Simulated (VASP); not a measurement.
# Si (Fd-3m) in VASP: elastic constants with PBEsol

Aim: the elastic constants of Si with PBEsol.

All numbers are computed with VASP 6.6.1; they aren't measurements. Logs are shortened: lines on timing, memory, paths and dates and some standing lists are left out, and cuts for length are marked.

**1. The cell of the first run**

Symmetry: Fd-3m, No. 227, cubic system. Conventional cell: a = 5.434 Å, b = 5.434 Å, c = 5.434 Å, α = 90.00°, β = 90.00°, γ = 90.00°. Within 3.1 Å of Si (site symmetry -43m) lie 4 Si at 2.35 Å.

**2. Elastic constants, PBEsol**

Input file INCAR:

```
SYSTEM = Si
PREC = Accurate
ENCUT = 600
EDIFF = 1E-8
ISMEAR = 0
SIGMA = 0.01
LREAL = .False.
LASPH = .True.
NELM = 60
ALGO = Normal
ISIF = 3
LWAVE = .False.
LCHARG = .True.
GGA = PS
IBRION = 6
NFREE = 2
POTIM = 0.015
NSW = 1
```

Input file KPOINTS:

```
Automatic mesh
0
Gamma
  8 8 8
  0 0 0
```

Input file POSCAR:

```
Si
1.0
    2.7168096183      2.7168096183      0.0000000000
   -2.7168096183      2.7168096183      0.0000000000
    0.0000000000      2.7168096183      2.7168096183
Si
2
Direct
    0.2500000000      0.7500000000      0.5000000000
    0.0000000000      0.0000000000      0.0000000000
```

Potentials or basis: VASP PAW PBE potentials, release 64 (Si).

Started as:

```bash
$ cat potpaw_PBE.64/Si/POTCAR > POTCAR
$ mpirun -np 1 vasp_std > vasp.out
```

OUTCAR:

```text
SYSTEM = Si
   PREC = Accurate
   ENCUT = 600
   EDIFF = 1E-8
   ISMEAR = 0
   LREAL = .False.
   LASPH = .True.
   NELM = 60
   ISIF = 3
   GGA = PS
   IBRION = 6
   NFREE = 2
   POTIM = 0.015
   NSW = 1

 ion  position               nearest neighbor table
   1  0.250  0.750  0.500-   2 2.35   2 2.35   2 2.35   2 2.35
   2  0.000  0.000  0.000-   1 2.35   1 2.35   1 2.35   1 2.35

  LATTYP: Found a face centered cubic cell.
 ALAT       =     5.4336192366

  Lattice vectors:

 A1 = (   0.0000000000,   2.7168096183,   2.7168096183)
 A2 = (   2.7168096183,   0.0000000000,   2.7168096183)
 A3 = (   2.7168096183,   2.7168096183,   0.0000000000)

Analysis of symmetry for initial positions (statically):
=====================================================================
 Subroutine PRICEL returns:
 Original cell was already a primitive cell.

 Routine SETGRP: Setting up the symmetry group for a
 face centered cubic supercell.

 Subroutine GETGRP returns: Found 48 space group operations
 (whereof 24 operations were pure point group operations)
 out of a pool of 48 trial point group operations.

The static configuration has the point symmetry T_d .
 The point group associated with its full space group is O_h .

Analysis of symmetry for dynamics (positions and initial velocities):
=====================================================================
 Subroutine PRICEL returns:
 Original cell was already a primitive cell.

 Routine SETGRP: Setting up the symmetry group for a
 face centered cubic supercell.

 Subroutine GETGRP returns: Found 48 space group operations
 (whereof 24 operations were pure point group operations)
 out of a pool of 48 trial point group operations.

The dynamic configuration has the point symmetry T_d .
 The point group associated with its full space group is O_h .

 Subroutine INISYM returns: Found 48 space group operations
 (whereof 24 operations are pure point group operations),
 and found     1 'primitive' translations

----------------------------------------------------------------------------------------

                                     Primitive cell

  volume of cell :      40.1058

  direct lattice vectors                    reciprocal lattice vectors
     2.716809618  2.716809618  0.000000000     0.184039396  0.184039396 -0.184039396
    -2.716809618  2.716809618  0.000000000    -0.184039396  0.184039396 -0.184039396
     0.000000000  2.716809618  2.716809618     0.000000000  0.000000000  0.368078791

  length of vectors
     3.842149009  3.842149009  3.842149009     0.318765584  0.318765584  0.368078791

  position of ions in fractional coordinates (direct lattice)
     0.250000000  0.750000000  0.500000000
     0.000000000  0.000000000  0.000000000

  ion indices of the primitive-cell ions
   primitive index   ion index
                 1           1
                 2           2

----------------------------------------------------------------------------------------

 KPOINTS: Automatic mesh

Automatic generation of k-mesh.
 Grid dimensions read from file:
 generate k-points for:    8    8    8

 Generating k-lattice:

  Cartesian coordinates                     Fractional coordinates (reciprocal lattice)
     0.023004924  0.023004924 -0.023004924     0.125000000  0.000000000  0.000000000
    -0.023004924  0.023004924 -0.023004924     0.000000000  0.125000000  0.000000000
     0.000000000  0.000000000  0.046009849     0.000000000  0.000000000  0.125000000

  Length of vectors
     0.039845698  0.039845698  0.046009849

  Shift w.r.t. Gamma in fractional coordinates (k-lattice)
     0.000000000  0.000000000  0.000000000

 Subroutine IBZKPT returns following result:
 ===========================================

 Found     29 irreducible k-points:

 Following reciprocal coordinates:
            Coordinates               Weight
  0.000000  0.000000  0.000000      1.000000
  0.125000  0.000000  0.000000      8.000000
[... 48 lines left out ...]
   ISYM   =      2    0-nonsym 1-usesym 2-fastsym
   POTIM  = 0.0150    time-step for ionic-motion
   TEBEG  =    0.0;   TEEND  =   0.0 temperature during run
   PSTRESS=    0.0 pullay stress
   NELECT =       8.0000    total number of electrons
   NUPDOWN=      -1.0000    fix difference up-down
   EMIN   =  10.00;   EMAX   =-10.00  energy-range for DOS
   EFERMI =   0.00;   METHOD = LEGACY
   ISMEAR =     0;   SIGMA  =   0.01  broadening in eV -4-tet -1-fermi 0-gaus
   EFERMI_NEDOS =   21; number of points for ismear=-14 and -15
   IALGO  =     38    algorithm
   IMIX   =      4    mixing-type and parameters
     AMIX     =   0.40;   BMIX     =  1.00
     AMIX_MAG =   1.60;   BMIX_MAG =  1.00
  volume/ion in A,a.u.               =      20.05       135.32
  Fermi-wavevector in a.u.,A,eV,Ry     =   0.956538  1.807595 12.448857  0.914965
  Thomas-Fermi vector in A             =   2.085475
   LORBIT       =      0    0 simple, 1 ext, 2 COOP (PROOUT), +10 PAW based schemes
   GGA     = PS    functional components
   LHFCALC =     F    Hartree Fock is set to
   AEXX    =    0.0000 exact exchange contribution
   IVDW    =     0    specifies the selected vdW correction
   LEPSILON=     F    determine dielectric tensor
   LRPA    =     F    only Hartree local field effects (RPA)
 finite differences with symmetry
 non-spin polarized calculation
 Gauss-broadening in eV      SIGMA  =   0.01
  energy-cutoff  :      600.00
  volume of cell :       40.11
 maximum number of plane-waves:      1363
   NGX = 15   NGY = 15   NGZ = 15

--------------------------------------- Ionic step        1  -------------------------------------------

 number of electron       7.9999999 magnetization

 Free energy of the ion-electron system (eV)
  ---------------------------------------------------
  ext. energy  EPLUGINS =         0.00000000
  ---------------------------------------------------
  free energy    TOTEN  =       -11.48907038 eV

  energy without entropy =      -11.48907038  energy(sigma->0) =      -11.48907038

------------------------ aborting loop because EDIFF is reached ----------------------------------------

  FORCE on cell =-STRESS in cart. coord.  units (eV):
  Direction    XX          YY          ZZ          XY          YZ          ZX
  --------------------------------------------------------------------------------------
  -------------------------------------------------------------------------------------
  Total        0.0303059      0.0303059      0.0303059      0.0000000      0.0000000      0.0000000
  in kB        1.2106803      1.2106803      1.2106803      0.0000000      0.0000000      0.0000000
  external PRESSURE =       1.2106803 kB  Pullay stress =       0.0000000 kB
[... 89 lines left out ...]
  FREE ENERGIE OF THE ION-ELECTRON SYSTEM (eV)
  ---------------------------------------------------
  free  energy   TOTEN  =       -11.4841669235 eV

  energy  without entropy=      -11.4841669235  energy(sigma->0) =      -11.48416692

[... ionic steps 4 to 12 ...]

--------------------------------------- Ionic step       13  -------------------------------------------

 number of electron       8.0000000 magnetization

------------------------ aborting loop because EDIFF is reached ----------------------------------------
[... 67 lines left out ...]
--------------------------------------- Ionic step       15  -------------------------------------------

 number of electron       8.0000000 magnetization

 Free energy of the ion-electron system (eV)
  ---------------------------------------------------
  ext. energy  EPLUGINS =         0.00000000
  ---------------------------------------------------
  free energy    TOTEN  =       -11.48756432 eV

  energy without entropy =      -11.48756432  energy(sigma->0) =      -11.48756432

 E-fermi :   5.9499     XC(G=0):  -9.5466

 val. band max:        5.8473640435   @ k =   0.0000   0.0000   0.0000
 cond. band min:       6.2790650937   @ k =  -0.3750   0.3750   0.0000
 fundamental gap:      0.4317010502
 Fermi energy:         5.9499082460

 k-point     1 :       0.0000    0.0000    0.0000
  band No.  band energies     occupation
      1      -6.2045      2.00000
      2       5.7035      2.00000
      3       5.7759      2.00000
      4       5.8474      2.00000
      5       8.2492      0.00000
      6       8.2904      0.00000
      7       8.3333      0.00000
      8       9.0810      0.00000
[... 243 lines left out ...]
 k-point    24 :       0.5000    0.2500    0.1250
  band No.  band energies     occupation
      1      -3.3379      2.00000
      2      -0.9981      2.00000
      3       2.2930      2.00000
      4       3.5697      2.00000
      5       8.7531      0.00000
      6       8.7999      0.00000
      7      11.6373      0.00000
      8      12.8358      0.00000

 [... further k-points ...]
[... 5 lines left out ...]
  --------------------------------------------------------------------------------------
  -------------------------------------------------------------------------------------
  Total        0.0298205      0.0335356      0.0335356      0.0000000      0.1478045      0.0000000
  in kB        1.1912913      1.3397054      1.3397054      0.0000000      5.9046033      0.0000000
  external PRESSURE =       1.2902341 kB  Pullay stress =       0.0000000 kB
[... 17 lines left out ...]
  FREE ENERGIE OF THE ION-ELECTRON SYSTEM (eV)
  ---------------------------------------------------
  free  energy   TOTEN  =       -11.4875643210 eV

  energy  without entropy=      -11.4875643210  energy(sigma->0) =      -11.48756432

 INTERNAL STRAIN TENSORS FROM STRAINED CELLS
 ============================================

 INTERNAL STRAIN TENSOR FOR ION    1 for displacements in x,y,z  (eV/Angst):
          X           Y           Z          XY          YZ          ZX
  --------------------------------------------------------------------------------
  x     0.00000     0.00000    -0.00000    -0.00000    -9.86360     0.00000
  y     0.00000    -0.00000     0.00000    -0.00000    -0.00000    -9.86364
  z     0.00000     0.00000     0.00000    -9.86345    -0.00000     0.00000

 INTERNAL STRAIN TENSORS FROM DISPLACED ATOMS
 ============================================

 INTERNAL STRAIN TENSOR FOR ION    1 for displacements in x,y,z  (eV/Angst):
          X           Y           Z          XY          YZ          ZX
  --------------------------------------------------------------------------------
  x    -0.00000     0.00000     0.00000     0.00000    -9.85635     0.00000
  y     0.00000    -0.00000     0.00000     0.00000     0.00000    -9.85635
  z     0.00000     0.00000    -0.00000    -9.85635     0.00000     0.00000

 INTERNAL STRAIN TENSOR FOR ION    2 for displacements in x,y,z  (eV/Angst):
          X           Y           Z          XY          YZ          ZX
  --------------------------------------------------------------------------------
  x     0.00000     0.00000     0.00000     0.00000     9.85635     0.00000
  y     0.00000     0.00000     0.00000     0.00000     0.00000     9.85635
  z     0.00000     0.00000     0.00000     9.85635     0.00000     0.00000

 Eigenvectors and eigenvalues of the dynamical matrix
 ----------------------------------------------------

   1 f  =   15.264222 THz    95.907938 2PiTHz  509.159652 cm-1    63.127723 meV
             X         Y         Z           dx          dy          dz
     -1.358405  4.075214  1.358405     0.000000   -0.707107    0.000000
      0.000000  0.000000  0.000000     0.000000    0.707107    0.000000
[... 21 lines left out ...]
   6 f  =    0.000000 THz     0.000000 2PiTHz    0.000000 cm-1     0.000000 meV
             X         Y         Z           dx          dy          dz
     -1.358405  4.075214  1.358405     0.000000    0.000000    0.707107
      0.000000  0.000000  0.000000     0.000000    0.000000    0.707107

--------------------------------------------------------------------------------------------------------

 ELASTIC MODULI CONTR FROM IONIC RELAXATION (kBar)
 Direction    XX          YY          ZZ          XY          YZ          ZX
 --------------------------------------------------------------------------------
 XX          -0.0000      0.0000      0.0000      0.0000     -0.0000      0.0000
 YY           0.0000     -0.0000      0.0000      0.0000      0.0000     -0.0000
 ZZ           0.0000      0.0000     -0.0000     -0.0000      0.0000      0.0000
 XY           0.0000      0.0000     -0.0000   -289.8965      0.0000      0.0000
 YZ          -0.0000      0.0000      0.0000      0.0000   -289.8965      0.0000
 ZX           0.0000     -0.0000      0.0000      0.0000      0.0000   -289.8965
 --------------------------------------------------------------------------------

 TOTAL ELASTIC MODULI (kBar)
 Direction    XX          YY          ZZ          XY          YZ          ZX
 --------------------------------------------------------------------------------
 XX        1569.5088    628.9975    628.9975     -0.0000     -0.0000     -0.0000
 YY         628.9975   1569.5088    628.9975     -0.0000     -0.0000     -0.0000
 ZZ         628.9975    628.9975   1569.5088      0.0000      0.0000     -0.0000
 XY          -0.0000     -0.0000      0.0000    741.2090      0.0000      0.0000
 YZ          -0.0000     -0.0000      0.0000      0.0000    741.2090      0.0000
 ZX          -0.0000     -0.0000     -0.0000      0.0000      0.0000    741.2090
 --------------------------------------------------------------------------------
```

Run time: 4.8 min. Hardware: 1 thread of Intel Xeon 6975P-C, shared host; peak memory 0.24 GiB.

Results:

- Elastic constants C11, C12, C44: 157, 63, 74 GPa
- Voigt bulk modulus: 94 GPa
- Highest phonon frequency at Γ: 509 cm⁻¹

Phonon frequencies in cm⁻¹ (negative: imaginary):
```csv
q point,frequencies
"(0.000, 0.000, 0.000)",0 0 0 509 509 509
```

Elastic tensor in Voigt notation (GPa, in the Cartesian axes of the cell as first typed):
```
157  63  63   0   0   0
 63 157  63   0   0   0
 63  63 157   0   0   0
  0   0   0  74   0   0
  0   0   0   0  74   0
  0   0   0   0   0  74
```

Clamped-ion elastic tensor (GPa):
```
157  63  63   0   0   0
 63 157  63   0   0   0
 63  63 157   0   0   0
  0   0   0 103   0   0
  0   0   0   0 103   0
  0   0   0   0   0 103
```

Caveat: the PAW data sets were made with another functional, which shifts forces and pressure a little.
